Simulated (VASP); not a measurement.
# GaCo: molecular dynamics

Wanted: temperature and structure of GaCo along a short trajectory. The start is a cell from a database of measured crystal structures.

Program: VASP 6.6.1. Level of theory: PBEsol, spin-polarised from a ferromagnetic start (one magnetic atom a cell); plane waves and PAW (Ga, Co), in the first sound run; inputs show where later runs differ. Results are calculated unless marked as measured.

## (1) The structure

The structure is cubic, space group Pm-3m (No. 221). Conventional cell: a = 2.878 Å, b = 2.878 Å, c = 2.878 Å, α = 90.00°, β = 90.00°, γ = 90.00°. Nearest to Ga lie 8 Co at 2.49 Å. Nearest to Co lie 8 Ga at 2.49 Å. Farther neighbours are not listed.

As a file:

```
Ga Co
1.0
     2.87800    0.00000    0.00000
     0.00000    2.87800    0.00000
     0.00000    0.00000    2.87800
Ga Co
1 1
Cartesian
  1.4390 1.4390 1.4390
  0.0000 0.0000 0.0000
```

## (2) Relax the host

The later steps need the crystal at this functional's own lattice; a raised cutoff keeps the stress reliable while the cell changes.

INCAR

```
SYSTEM = GaCo
PREC = Accurate
ENCUT = 350
EDIFF = 1E-06
NELM = 120
ISMEAR = 1
SIGMA = 0.15
LREAL = .FALSE.
ALGO = Normal
GGA = PS
NBANDS = 15
ISPIN = 2
MAGMOM = 0 2
LASPH = .TRUE.
LMAXMIX = 4
LORBIT = 11
LWAVE = .FALSE.
LCHARG = .FALSE.
KPAR = 4
IBRION = 2
NSW = 40
ISIF = 3
EDIFFG = -0.02
POTIM = 0.4
```

POSCAR

```
GaCo
1.0
    2.8780000000      0.0000000000      0.0000000000
    0.0000000000      2.8780000000      0.0000000000
    0.0000000000      0.0000000000      2.8780000000
Ga Co
1 1
Direct
    0.5000000000      0.5000000000      0.5000000000
    0.0000000000      0.0000000000      0.0000000000
```

KPOINTS

```
Automatic mesh
0
Gamma
11 11 11
0 0 0
```

The projector-augmented-wave data sets are Ga and Co (PBE family, release 64).

Launch:

```
$ mpirun -np 4 vasp_std
```

The log of the run:

```text
[banner, memory and clock lines left out]
running    4 mpi-ranks, on    1 nodes
 distrk:  each k-point on    1 cores,    4 groups
 distr:  one band on    1 cores,    1 groups

 POSCAR found type information on POSCAR GaCo
 POSCAR found :  2 types and       2 ions
|                                                                             |
|               ----> ADVICE to this user running VASP <----                  |
|                                                                             |
|     You enforced a specific xc type in the INCAR file but a different       |
|     [... a line on the potential file left out ...]
|     I HOPE YOU KNOW WHAT YOU ARE DOING!                                     |
|                                                                             |

 LDA part: xc-table for (Slater+PW92), standard interpolation
 POSCAR, INCAR and KPOINTS ok, starting setup
 FFT: planning ... GRIDC
 FFT: planning ... GRID_SOFT
 FFT: planning ... GRID
 WAVECAR not read
 entering main loop
       N       E                     dE             d eps       ncg     rms          rms(c)
DAV:   1     0.298492921256E+02    0.29849E+02   -0.39289E+03  3480   0.615E+02
DAV:   2    -0.116121170055E+02   -0.41461E+02   -0.37554E+02  3794   0.136E+02
DAV:   3    -0.127186847265E+02   -0.11066E+01   -0.11001E+01  4207   0.250E+01
DAV:   4    -0.127297949896E+02   -0.11110E-01   -0.11109E-01  4308   0.222E+00
DAV:   5    -0.127300177843E+02   -0.22279E-03   -0.22279E-03  4263   0.298E-01    0.115E+01
DAV:   6    -0.142542490195E+02   -0.15242E+01   -0.30625E+01  4067   0.644E+01    0.135E+01
DAV:   7    -0.118200464140E+02    0.24342E+01   -0.16550E+01  4116   0.412E+01    0.299E+00
DAV:   8    -0.117998504434E+02    0.20196E-01   -0.18193E-01  3990   0.317E+00    0.118E+00
DAV:   9    -0.117913644863E+02    0.84860E-02   -0.30603E-02  4582   0.134E+00    0.704E-01
DAV:  10    -0.117904517051E+02    0.91278E-03   -0.16443E-03  4188   0.314E-01    0.190E-01
DAV:  11    -0.117904686386E+02   -0.16933E-04   -0.18676E-04  4144   0.125E-01    0.108E-01
DAV:  12    -0.117904640820E+02    0.45566E-05   -0.67701E-05  3931   0.585E-02    0.304E-02
DAV:  13    -0.117904715534E+02   -0.74714E-05   -0.10223E-05  4194   0.332E-02    0.102E-02
DAV:  14    -0.117904732934E+02   -0.17400E-05   -0.27994E-06  2079   0.122E-02    0.909E-03
DAV:  15    -0.117904748467E+02   -0.15533E-05   -0.46028E-06  1904   0.163E-02    0.631E-03
DAV:  16    -0.117904761463E+02   -0.12997E-05   -0.67617E-06  2011   0.193E-02    0.428E-03
DAV:  17    -0.117904769073E+02   -0.76099E-06   -0.15750E-05  4032   0.287E-02    0.199E-03
DAV:  18    -0.117904771796E+02   -0.27226E-06   -0.43076E-07  1786   0.526E-03
   1 F= -.11790477E+02 E0= -.11790367E+02  d E =-.117905E+02  mag=     0.0568
 curvature:   0.00 expect dE= 0.000E+00 dE for cont linesearch  0.000E+00
 trial: gam= 0.00000 g(F)=  0.000E+00 g(S)=  0.683E-01 ort = 0.000E+00 (trialstep = 0.100E+01)
 search vector abs. value=  0.683E-01
 bond charge predicted
       N       E                     dE             d eps       ncg     rms          rms(c)
DAV:   1    -0.124800399663E+02   -0.68956E+00   -0.78293E+00  4046   0.363E+01    0.731E+00
DAV:   2    -0.131030589232E+02   -0.62302E+00   -0.18171E+01  4158   0.479E+01    0.846E+00
DAV:   3    -0.118250171409E+02    0.12780E+01   -0.85820E+00  4116   0.307E+01    0.126E+00
DAV:   4    -0.118090622835E+02    0.15955E-01   -0.39730E-02  3725   0.133E+00    0.633E-01
DAV:   5    -0.118036169514E+02    0.54453E-02   -0.11442E-02  5302   0.915E-01    0.167E-01
DAV:   6    -0.118036202251E+02   -0.32738E-05   -0.13533E-04  3724   0.116E-01    0.824E-02
DAV:   7    -0.118036388155E+02   -0.18590E-04   -0.40608E-05  4298   0.609E-02    0.259E-02
DAV:   8    -0.118036440687E+02   -0.52532E-05   -0.24278E-05  4052   0.380E-02    0.126E-02
DAV:   9    -0.118036471176E+02   -0.30489E-05   -0.48307E-06  1897   0.191E-02    0.108E-02
DAV:  10    -0.118036535940E+02   -0.64764E-05   -0.10192E-04  4263   0.814E-02    0.606E-03
DAV:  11    -0.118036553601E+02   -0.17661E-05   -0.22225E-06  2170   0.121E-02    0.483E-03
DAV:  12    -0.118036558262E+02   -0.46615E-06   -0.83920E-06  2007   0.226E-02
   2 F= -.11803656E+02 E0= -.11803718E+02  d E =-.131786E-01  mag=    -0.0001
 trial-energy change:   -0.013179  1 .order   -0.011509   -0.068283    0.045265
 step:   0.6221(harm=  0.6014)  dis= 0.00000  next Energy=   -11.812119 (dE=-0.216E-01)
 bond charge predicted
       N       E                     dE             d eps       ncg     rms          rms(c)
DAV:   1    -0.119107239154E+02   -0.10707E+00   -0.11650E+00  3990   0.143E+01    0.272E+00
DAV:   2    -0.120075876189E+02   -0.96864E-01   -0.29510E+00  4186   0.182E+01    0.323E+00
DAV:   3    -0.118154254718E+02    0.19216E+00   -0.10814E+00  4074   0.116E+01    0.452E-01
DAV:   4    -0.118125560011E+02    0.28695E-02   -0.36246E-03  3628   0.453E-01    0.137E-01
DAV:   5    -0.118123336050E+02    0.22240E-03   -0.72841E-04  5318   0.233E-01    0.259E-02
DAV:   6    -0.118123389114E+02   -0.53064E-05   -0.92658E-06  3689   0.287E-02    0.298E-03
DAV:   7    -0.118123387998E+02    0.11151E-06   -0.77089E-08  2247   0.232E-03
   3 F= -.11812339E+02 E0= -.11812341E+02  d E =-.218616E-01  mag=    -0.0000
 curvature:  -0.30 expect dE=-0.302E-06 dE for cont linesearch -0.302E-06
 trial: gam=-0.00383 g(F)=  0.316E-67 g(S)=  0.101E-05 ort = 0.262E-03 (trialstep = 0.924E+00)
 search vector abs. value=  0.115E-09
 reached required accuracy - stopping structural energy minimisation
```

Elapsed: 16 s, on 4 MPI ranks of Intel Xeon Platinum 8488C (Sapphire Rapids), shared host; peak memory 0.53 GiB; 57 s of CPU time.

The logs omit lines about the potential files and the build; timing stands in the text.

Parts of OUTCAR (step 2):

```text
ion  position               nearest neighbor table
   1  0.500  0.500  0.500-   2 2.49   2 2.49   2 2.49   2 2.49   2 2.49   2 2.49   2 2.49   2 2.49

  LATTYP: Found a simple cubic cell.
 ALAT       =     2.8780000000

 Subroutine GETGRP returns: Found 48 space group operations
 (whereof 48 operations were pure point group operations)

The static configuration has the point symmetry O_h .

 Found     56 irreducible k-points:

   k-points           NKPTS =     56   k-points in BZ     NKDIM =     56   number of bands    NBANDS=     15

   dimension x,y,z NGX =    18 NGY =   18 NGZ =   18
   dimension x,y,z NGXF=    36 NGYF=   36 NGZF=   36

   ENCUT  =  350.0 eV  25.72 Ry    5.07 a.u.   4.39  4.39  4.39*2*pi/ulx,y,z

   NELECT =      12.0000    total number of electrons

 k-points in reciprocal lattice and weights: Automatic mesh
   0.00000000  0.00000000  0.00000000       0.001
   0.09090909  0.00000000  0.00000000       0.005
   0.18181818  0.00000000  0.00000000       0.005
   0.27272727  0.00000000  0.00000000       0.005
   0.36363636  0.00000000  0.00000000       0.005
   0.45454545  0.00000000  0.00000000       0.005
   0.09090909  0.09090909  0.00000000       0.009
   0.18181818  0.09090909  0.00000000       0.018
   0.27272727  0.09090909  0.00000000       0.018
[...]
0.45454545  0.45454545  0.36363636       0.018
   0.45454545  0.45454545  0.45454545       0.006

 average (electrostatic) potential at core
       1  -9.1438       2 -80.2275

 E-fermi :   7.8859

 spin component 1
 k-point     1 :       0.0000    0.0000    0.0000
  band No.  band energies     occupation
    ...
      2       5.1170      1.00000
      3       5.1170      1.00000
      4       7.1104      1.00000
      5       7.1104      1.00000
      6       7.1104      1.00000
      7      13.2346      0.00000
      8      13.2346      0.00000
      9      13.2346      0.00000
     10      19.1572      0.00000
     11      19.1572      0.00000
    ...

 k-point     2 :       0.0909    0.0000    0.0000
  band No.  band energies     occupation
    ...
      2       5.0861      1.00000
      3       5.1368      1.00000
      4       6.9997      1.00000
      5       6.9997      1.00000
      6       7.1109      1.00000
      7      12.1012      0.00000
      8      13.5252      0.00000
      9      13.5252      0.00000
     10      19.1806      0.00000
     11      19.8483      0.00000
    ...

 k-point     3 :       0.1818    0.0000    0.0000
  band No.  band energies     occupation
    ...
      2       4.8829      1.00000
      3       5.1904      1.00000
      4       6.7319      1.00000
      5       6.7319      1.00000
      6       7.1123      1.00000
      7      10.1558     -0.00000
      8      14.3319      0.00000
      9      14.3319      0.00000
     10      19.2502      0.00000
     11      20.3618      0.00000
    ...

 k-point     4 :       0.2727    0.0000    0.0000
  band No.  band energies     occupation
    ...
      2       4.1621      1.00000
      3       5.2619      1.00000
      4       6.4284      1.00000
      5       6.4284      1.00000
      6       7.1138      1.00000
      7       8.7124     -0.00000
      8      15.5287      0.00000
      9      15.5287      0.00000
     10      19.3613      0.00000
     11      20.7508      0.00000
    ...

 k-point     5 :       0.3636    0.0000    0.0000
  band No.  band energies     occupation
    ...
      2       2.7695      1.00000
      3       5.3293      1.00000
      4       6.1836      1.00000
      5       6.1836      1.00000
      6       7.1153      1.00000
      7       8.1233     -0.02387
      8      17.0012      0.00000
      9      17.0012      0.00000
     10      19.4932      0.00000
     11      21.2726      0.00000
    ...

 k-point     6 :       0.4545    0.0000    0.0000
  band No.  band energies     occupation
    ...
      2       1.1823      1.00000
      3       5.3702      1.00000
      4       6.0497      1.00000
      5       6.0497      1.00000
      6       7.1162      1.00000
      7       7.9924      0.03672
      8      18.5623      0.00000
      9      18.5623      0.00000
     10      19.5924      0.00000
     11      21.1707      0.00000
    ...

  Total       -0.0041738     -0.0041738     -0.0041738     -0.0000000      0.0000000      0.0000000
  in kB       -0.2917873     -0.2917873     -0.2917873     -0.0000000      0.0000000      0.0000000
  external PRESSURE =      -0.2917873 kB  Pullay stress =       0.0000000 kB

  energy-cutoff  :      350.00
  volume of cell :       22.92
      direct lattice vectors                 reciprocal lattice vectors
     2.840477499  0.000000000  0.000000000     0.352053484 -0.000000000 -0.000000000
     0.000000000  2.840477499  0.000000000    -0.000000000  0.352053484 -0.000000000
     0.000000000  0.000000000  2.840477499    -0.000000000 -0.000000000  0.352053484

 POSITION                                       TOTAL-FORCE (eV/Angst)
 -----------------------------------------------------------------------------------
      1.42024      1.42024      1.42024        -0.000000      0.000000      0.000000
      0.00000      0.00000      0.00000         0.000000     -0.000000      0.000000
 -----------------------------------------------------------------------------------
    total drift:                               -0.000000     -0.000000      0.000000

  FREE ENERGIE OF THE ION-ELECTRON SYSTEM (eV)
  ---------------------------------------------------
  free  energy   TOTEN  =       -11.8123387998 eV

  energy  without entropy=      -11.8123451508  energy(sigma->0) =      -11.81234092

 reached required accuracy - stopping structural energy minimisation

 total charge
# of ion       s       p       d       tot
------------------------------------------
    1        1.091   1.429   0.253   2.774
    2        0.400   0.479   7.535   8.413
--------------------------------------------------
tot          1.491   1.908   7.788  11.186

 magnetization (x)
# of ion       s       p       d       tot
------------------------------------------
    1        0.000   0.000   0.000   0.000
    2       -0.000   0.000  -0.000  -0.000
--------------------------------------------------
tot          0.000   0.000  -0.000  -0.000

[... 6 further parts left out ...]
```

The moments of the start collapse, so the state is non-magnetic; other starts or orders were not tried. The PAW data sets were made with PBE, which is usual practice but a small mismatch for other functionals. The data set Ga keeps the semicore shell frozen, which is cheaper and a little less accurate. The run keeps the 48 symmetry operations of its start, so it cannot find a distortion of lower symmetry.

Relaxation path:

| step | energy less that of the first step (eV) | largest force (eV/Å) | pressure (GPa) | volume (Å³) |
| --- | --- | --- | --- | --- |
| 1 | 0.0000 | 0.0000 | -7.30 | 23.84 |
| 2 | -0.0132 | 0.0000 | 5.16 | 22.37 |
| 3 | -0.0219 | 0.0000 | -0.03 | 22.92 |

| conventional cell, symmetrised | before | after | change |
| --- | --- | --- | --- |
| a (Å) | 2.878 | 2.840 | -1.3 % |
| b (Å) | 2.878 | 2.840 | -1.3 % |
| c (Å) | 2.878 | 2.840 | -1.3 % |
| volume (Å³/atom) | 11.92 | 11.46 | -3.9 % |

Final coordinates:

```xyz
2
Lattice="2.8405 0.0000 0.0000 0.0000 2.8405 0.0000 0.0000 0.0000 2.8405" Properties=species:S:1:pos:R:3 pbc="T T T"
Ga    1.4202    1.4202    1.4202
Co    0.0000    0.0000    0.0000
```

This step gave:

```
electronic cycles                               : 37
electrons                                       : 12
free energy (TOTEN)                             : -11.81 eV
Fermi energy                                    : 7.886 eV
labelled metallic, from the levels on this mesh : yes
```

The spin moment in the PAW sphere vanishes on all atoms.

The run ended after 3 ionic steps, 0.022 eV below its first step, once forces and stress met EDIFFG = -0.02.

(Continued in part 2 of 3.)

[Lines on the potential files, build, host, timing and source positions are cut from VASP's logs without a mark.]

[Logs are printed without paths, hosts, clocks, repeated set-up lines and the standing remarks that a program may print on its own settings, such as how far it seeks lower states.]

[Hosts, paths, dates, database ids (printed as entryN), source tags and the programs' standing remarks are cut or masked in the printed files.]

[Runs that stopped without an error message from VASP are left out.]
